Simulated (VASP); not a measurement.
**Dynamics of Al2Cu (Khatyrkite) at finite temperature**

Aim: follow Al2Cu (Khatyrkite) in time and read averages from the run. The start is a cell from a database of measured crystal structures.

Calculated with VASP 6.6.1; PBEsol; plane waves and PAW (Cu, Al).

Most raw output is cut from this account.

### Step 1. Set-up

It takes space group I4/mcm (No. 140, tetragonal). Conventional cell: a = 6.067 Å, b = 6.067 Å, c = 4.877 Å, α = 90.00°, β = 90.00°, γ = 90.00°. Cu has 2 Cu at 2.44 Å and 8 Al at 2.59 Å nearest. Nearest to Al lie 4 Cu at 2.59 Å and 1 Al at 2.71 Å. Farther neighbours are not listed.

### Step 2. Relax the host

First cell and atoms are relaxed at a raised cutoff, so that later runs start from this functional's own cell.

Contents of INCAR:

```
SYSTEM = Al2Cu
PREC = Accurate
ENCUT = 390
EDIFF = 1E-06
NELM = 120
ISMEAR = 1
SIGMA = 0.15
LREAL = .FALSE.
ALGO = Normal
GGA = PS
NBANDS = 23
LASPH = .TRUE.
LORBIT = 11
LWAVE = .FALSE.
LCHARG = .FALSE.
KPAR = 4
IBRION = 2
NSW = 40
ISIF = 3
EDIFFG = -0.02
POTIM = 0.4
```

Contents of POSCAR:

```
Al2Cu
1.0
   -3.0335000000      3.0335000000      2.4385000000
    3.0335000000     -3.0335000000      2.4385000000
    3.0335000000      3.0335000000     -2.4385000000
Cu Al
2 4
Direct
    0.2500000000      0.2500000000      0.0000000000
    0.7500000000      0.7500000000      0.0000000000
    0.3419000000      0.1581000000      0.5000000000
    0.8419000000      0.3419000000      0.1838000000
    0.6581000000      0.8419000000      0.5000000000
    0.1581000000      0.6581000000      0.8162000000
```

Contents of KPOINTS:

```
Automatic mesh
0
Gamma
6 6 6
0 0 0
```

PAW data sets: Cu and Al (PBE family, release 64).

Launch:

```console
$ mpirun -np 4 vasp_std
```

It took 71 s on 4 MPI ranks of AMD EPYC 7R43, shared host; peak memory 0.74 GiB; 4.7 min of CPU time.

The k-mesh is coarse for a metal. The PAW data sets were made with PBE, which is usual practice but a small mismatch for other functionals. The run keeps the 16 symmetry operations of its start, so it cannot find a distortion of lower symmetry.

Relaxation path:

| step | energy less that of the first step (eV) | largest force (eV/Å) | pressure (GPa) | volume (Å³) |
| --- | --- | --- | --- | --- |
| 1 | 0.0000 | 0.0878 | -3.53 | 89.76 |
| 2 | -0.0401 | 0.0661 | 0.39 | 86.37 |
| 3 | -0.0402 | 0.0675 | 0.23 | 86.52 |
| 4 | -0.0402 | 0.0680 | 0.12 | 86.59 |
| 5 | -0.0421 | 0.0597 | 0.09 | 86.66 |
| 6 | -0.0428 | 0.0492 | 0.00 | 86.75 |
| 7 | -0.0432 | 0.0211 | -0.11 | 86.77 |
| 8 | -0.0433 | 0.0015 | -0.11 | 86.79 |

| conventional cell, symmetrised | before | after | change |
| --- | --- | --- | --- |
| a (Å) | 6.067 | 5.968 | -1.6 % |
| b (Å) | 6.067 | 5.968 | -1.6 % |
| c (Å) | 4.877 | 4.873 | -0.1 % |
| volume (Å³/atom) | 14.96 | 14.47 | -3.3 % |

The atoms that moved most (Å, as changes of fractional coordinates times the final cell):

| atom | dx | dy | dz | length |
| --- | --- | --- | --- | --- |
| Al3 | 0.010 | -0.010 | 0.000 | 0.015 |
| Al5 | -0.010 | 0.010 | 0.000 | 0.015 |
| Al6 | 0.010 | 0.010 | 0.000 | 0.015 |
| Al4 | -0.010 | -0.010 | 0.000 | 0.015 |

Final coordinates:

```xyz
6
Lattice="-2.9842 2.9842 2.4366 2.9842 -2.9842 2.4366 2.9842 2.9842 -2.4366" Properties=species:S:1:pos:R:3 pbc="T T T"
Cu    0.0000    0.0000    1.2183
Cu    0.0000    0.0000    3.6549
Al    0.9539    2.0303    0.0000
Al   -0.9539    2.0303    2.4366
Al    2.0303    0.9539    2.4366
Al    3.9380    0.9539    0.0000
```

This step gave:

- electronic cycles: 61
- electrons: 34
- free energy (TOTEN): -26.08 eV
- energy at zero smearing: -26.08 eV
- Fermi energy: 8.080 eV
- labelled metallic, from the levels on this mesh: yes

The run ended after 8 ionic steps, 0.043 eV below its first step, once forces and stress met EDIFFG = -0.02.

### Step 3. Molecular dynamics

System of this step: Al2Cu (Khatyrkite). It takes space group I4/mcm (No. 140, tetragonal). Conventional cell: a = 5.968 Å, b = 5.968 Å, c = 4.873 Å, α = 90.00°, β = 90.00°, γ = 90.00°. Nearest to Cu lie 2 Cu at 2.44 Å and 8 Al at 2.55 Å. Nearest to Al lie 4 Cu at 2.55 Å and 1 Al at 2.70 Å. Farther neighbours are not listed.

Few k-points, a looser threshold and, at fixed cell, a modest cutoff make many steps affordable, at some cost in the accuracy of forces and more in that of pressure. The electronic smearing is set to the highest ionic temperature of the stage, and to no less than 300 K.

Contents of INCAR:

```
SYSTEM = Al2Cu
PREC = Normal
ENCUT = 260
EDIFF = 1E-04
NELM = 120
ISMEAR = -1
SIGMA = 0.0431
LREAL = Auto
ALGO = VeryFast
GGA = PS
NBANDS = 92
LASPH = .TRUE.
LWAVE = .FALSE.
LCHARG = .FALSE.
NCORE = 4
IBRION = 0
NSW = 150
POTIM = 2
TEBEG = 500
TEEND = 500
ISYM = 0
ISIF = 2
NELMIN = 4
MAXMIX = 40
NBLOCK = 1
RANDOM_SEED = 38803 0 0
NWRITE = 1
MDALGO = 4
NHC_NCHAINS = 3
NHC_PERIOD = 40
```

Contents of POSCAR:

```
Al2Cu
1.0
    5.9683189126      0.0000000000      0.0000000000
    0.0000000000      5.9683189126      0.0000000000
    0.0000000000      0.0000000000      9.7463049160
Cu Al
8 16
Direct
    0.0000000000      0.0000000000      0.1250000000
    0.0000000000      0.0000000000      0.6250000000
    0.5000000000      0.5000000000      0.3750000000
    0.5000000000      0.5000000000      0.8750000000
    0.0000000000      0.0000000000      0.3750000000
    0.0000000000      0.0000000000      0.8750000000
    0.5000000000      0.5000000000      0.6250000000
    0.5000000000      0.5000000000      0.1250000000
    0.1598241570      0.3401758430      0.0000000000
    0.1598241570      0.3401758430      0.5000000000
    0.6598241570      0.8401758430      0.2500000000
    0.6598241570      0.8401758430      0.7500000000
    0.8401758430      0.3401758430      0.2500000000
    0.8401758430      0.3401758430      0.7500000000
    0.3401758430      0.8401758430      0.5000000000
    0.3401758430      0.8401758430      0.0000000000
    0.3401758430      0.1598241570      0.2500000000
    0.3401758430      0.1598241570      0.7500000000
    0.8401758430      0.6598241570      0.5000000000
    0.8401758430      0.6598241570      0.0000000000
    0.6598241570      0.1598241570      0.0000000000
    0.6598241570      0.1598241570      0.5000000000
    0.1598241570      0.6598241570      0.2500000000
    0.1598241570      0.6598241570      0.7500000000
```

Contents of KPOINTS:

```
Automatic mesh
0
Monkhorst-Pack
2 2 2
0 0 0
```

Launch:

```console
$ mpirun -np 4 vasp_std
```

It took 11 min on 4 MPI ranks; peak memory 0.44 GiB.

Rows from the run:

| time (fs) | T (K) | potential (meV/atom) |
| --- | --- | --- |
| 2.0 | 501 | 0.0 |
| 22.0 | 254 | 31.1 |
| 42.0 | 128 | 47.8 |
| 62.0 | 245 | 37.0 |
| 82.0 | 288 | 36.5 |
| 102.0 | 396 | 28.6 |
| 122.0 | 354 | 37.9 |
| 142.0 | 285 | 49.8 |
| 160.0 | 388 | 41.4 |
| 180.0 | 413 | 44.4 |
| 200.0 | 345 | 58.2 |
| 220.0 | 396 | 57.5 |
| 240.0 | 498 | 51.4 |
| 260.0 | 579 | 47.8 |
| 280.0 | 483 | 64.0 |
| 300.0 | 474 | 68.7 |

Mean square displacement at the end: Cu 0.037 Å², Al 0.032 Å².

Positions (Å) and forces (eV/Å) at 300.0 fs:

```xyz
24
Lattice="5.968 0.000 0.000 0.000 5.968 0.000 0.000 0.000 9.746" Properties=species:S:1:pos:R:3:forces:R:3 pbc="T T T"
Cu    0.120    5.846    1.334   -0.256    0.734   -0.629
Cu    5.908    0.044    6.203    0.394    0.175   -0.400
Cu    2.879    2.922    3.537    0.397   -0.137    1.110
Cu    2.852    2.812    8.461    0.634    0.703    0.335
Cu    5.800    0.016    3.705    1.089   -0.199   -0.867
Cu    5.952    0.105    8.722    0.826   -0.237   -1.345
Cu    3.083    3.174    6.104   -0.685   -0.729   -0.672
Cu    3.121    3.064    1.201   -0.191   -0.669   -0.580
Al    1.075    2.073    0.205   -0.364   -0.564   -0.308
Al    0.838    1.938    4.816    0.535    0.886    0.151
Al    3.972    4.966    2.442    0.425   -0.326   -0.396
Al    4.049    5.067    7.323   -0.590   -0.222    0.281
Al    5.121    2.089    2.362   -0.516   -0.466    0.088
Al    5.056    2.157    7.239   -0.198   -0.327    0.368
Al    1.758    4.927    4.780    0.835   -0.219    0.474
Al    2.083    5.029    9.624   -0.129   -0.261    0.194
Al    2.158    0.684    2.643   -0.820    1.087   -0.600
Al    2.041    0.909    7.177   -0.038    0.112    0.194
Al    4.912    4.070    4.806    0.102   -0.826    0.298
Al    4.991    3.936    9.653    0.191   -0.018    0.077
Al    3.998    0.877    9.658   -0.508    0.684    0.686
Al    4.010    0.946    4.758   -1.295    0.708    0.854
Al    1.015    3.897    2.330    0.042    0.055    0.255
Al    0.969    3.993    7.234    0.120    0.043    0.439
```

Numbers from this step:

| Item | Value |
| --- | --- |
| electronic cycles | 653 |
| electrons | 136 |
| mean temperature over the second half | 444.5 K |
| mean potential energy over the second half | -4.290 eV/atom |

The pair distribution g(r) has structure finer than the step of the table below, so its rows give means over 0.25 Å, whole bins alone (the curve runs from 0.0429 to 5.96 Å). Peaks (Å: height): Al-Al 3.129: 4.53, 4.843: 2.45, 5.700: 2.20; Al-Cu 2.529: 7.58, 4.243: 4.45, 5.529: 2.50; Cu-Cu 2.443: 4.22, 4.243: 2.64, 4.843: 4.49.

Second half of the stage. Table of pair distribution g(r) by r; means over each step:

| r (Å) | Al-Al | Al-Cu | Cu-Cu |
| --- | --- | --- | --- |
| 2.00 | 0 | 0 | 0 |
| 2.25 | 0.00157 | 0.543 | 1.40 |
| 2.50 | 0.299 | 5.82 | 3.08 |
| 2.75 | 1.74 | 2.13 | 0.163 |
| 3.00 | 3.26 | 0.0143 | 0 |
| 3.25 | 2.68 | 0 | 0 |
| 3.50 | 0.267 | 0 | 0 |
| 3.75 | 7.5e-4 | 0.0321 | 0 |
| 4.00 | 0 | 1.07 | 0.704 |
| 4.25 | 0.163 | 3.65 | 2.05 |
| 4.50 | 0.964 | 1.30 | 0.595 |
| 4.75 | 2.13 | 0.0298 | 2.73 |
| 5.00 | 1.43 | 0.0395 | 2.67 |
| 5.25 | 0.270 | 0.712 | 0.183 |
| 5.50 | 1.14 | 2.21 | 0 |
| 5.75 | 2.03 | 0.686 | 0.0324 |

From every step, with the plain mean of all displacements taken off; figures from the saved frames alone differ a little. Table of mean square displacement by time:

| time (fs) | Cu (Å²) | Al (Å²) |
| --- | --- | --- |
| 10 | 0.0014 | 0.0047 |
| 20 | 0.0051 | 0.0157 |
| 30 | 0.0098 | 0.0256 |
| 40 | 0.0142 | 0.0293 |
| 50 | 0.0175 | 0.0275 |
| 60 | 0.0191 | 0.0238 |
| 70 | 0.0187 | 0.0206 |
| 80 | 0.0163 | 0.018 |
| 90 | 0.0131 | 0.0159 |
| 100 | 0.0105 | 0.0149 |
| 110 | 0.0096 | 0.0161 |
| 120 | 0.0103 | 0.0196 |
| 130 | 0.0122 | 0.0233 |
| 140 | 0.0142 | 0.0246 |
| 150 | 0.0161 | 0.0235 |
| 160 | 0.0178 | 0.022 |
| 170 | 0.0196 | 0.0223 |
| 180 | 0.0215 | 0.0249 |
| 190 | 0.0233 | 0.0285 |
| 200 | 0.0241 | 0.0311 |
| 210 | 0.0231 | 0.032 |
| 220 | 0.0204 | 0.0317 |
| 230 | 0.0167 | 0.0309 |
| 240 | 0.0135 | 0.0298 |
| 250 | 0.0128 | 0.0282 |
| 260 | 0.0159 | 0.0271 |
| 270 | 0.0221 | 0.0272 |
| 280 | 0.0291 | 0.0286 |
| 290 | 0.035 | 0.0299 |

### Step 4. Results

```yaml
stage_1_nhc_500_to_500_k: mean temperature over the second half 444 K
```

In words: Over the second half of the last stage the temperature averages 444 K, against a target of 500 K at its end. The stage lasts 298 fs, and over its second half the mean square displacements average 0.021 Å² for Cu and 0.028 Å² for Al. In the last stage some displacements still grow at the end, so the places and amplitudes are not settled. The run is short and the cell small, so averages carry sampling noise and a crystal can overheat past its melting point. The mean temperature lies 11 % under its target: the short run had not settled, so its averages are not those of equilibrium. Pair distances beyond half the cell's width count periodic images.

[Lines on the potential files, build, host, timing and source positions are cut from VASP's logs without a mark.]

[Logs are printed without paths, hosts, clocks, repeated set-up lines and the standing remarks that a program may print on its own settings, such as how far it seeks lower states.]

[Hosts, paths, dates, database ids (printed as entryN), source tags and the programs' standing remarks are cut or masked in the printed files.]

[Runs that stopped without an error message from VASP are left out.]
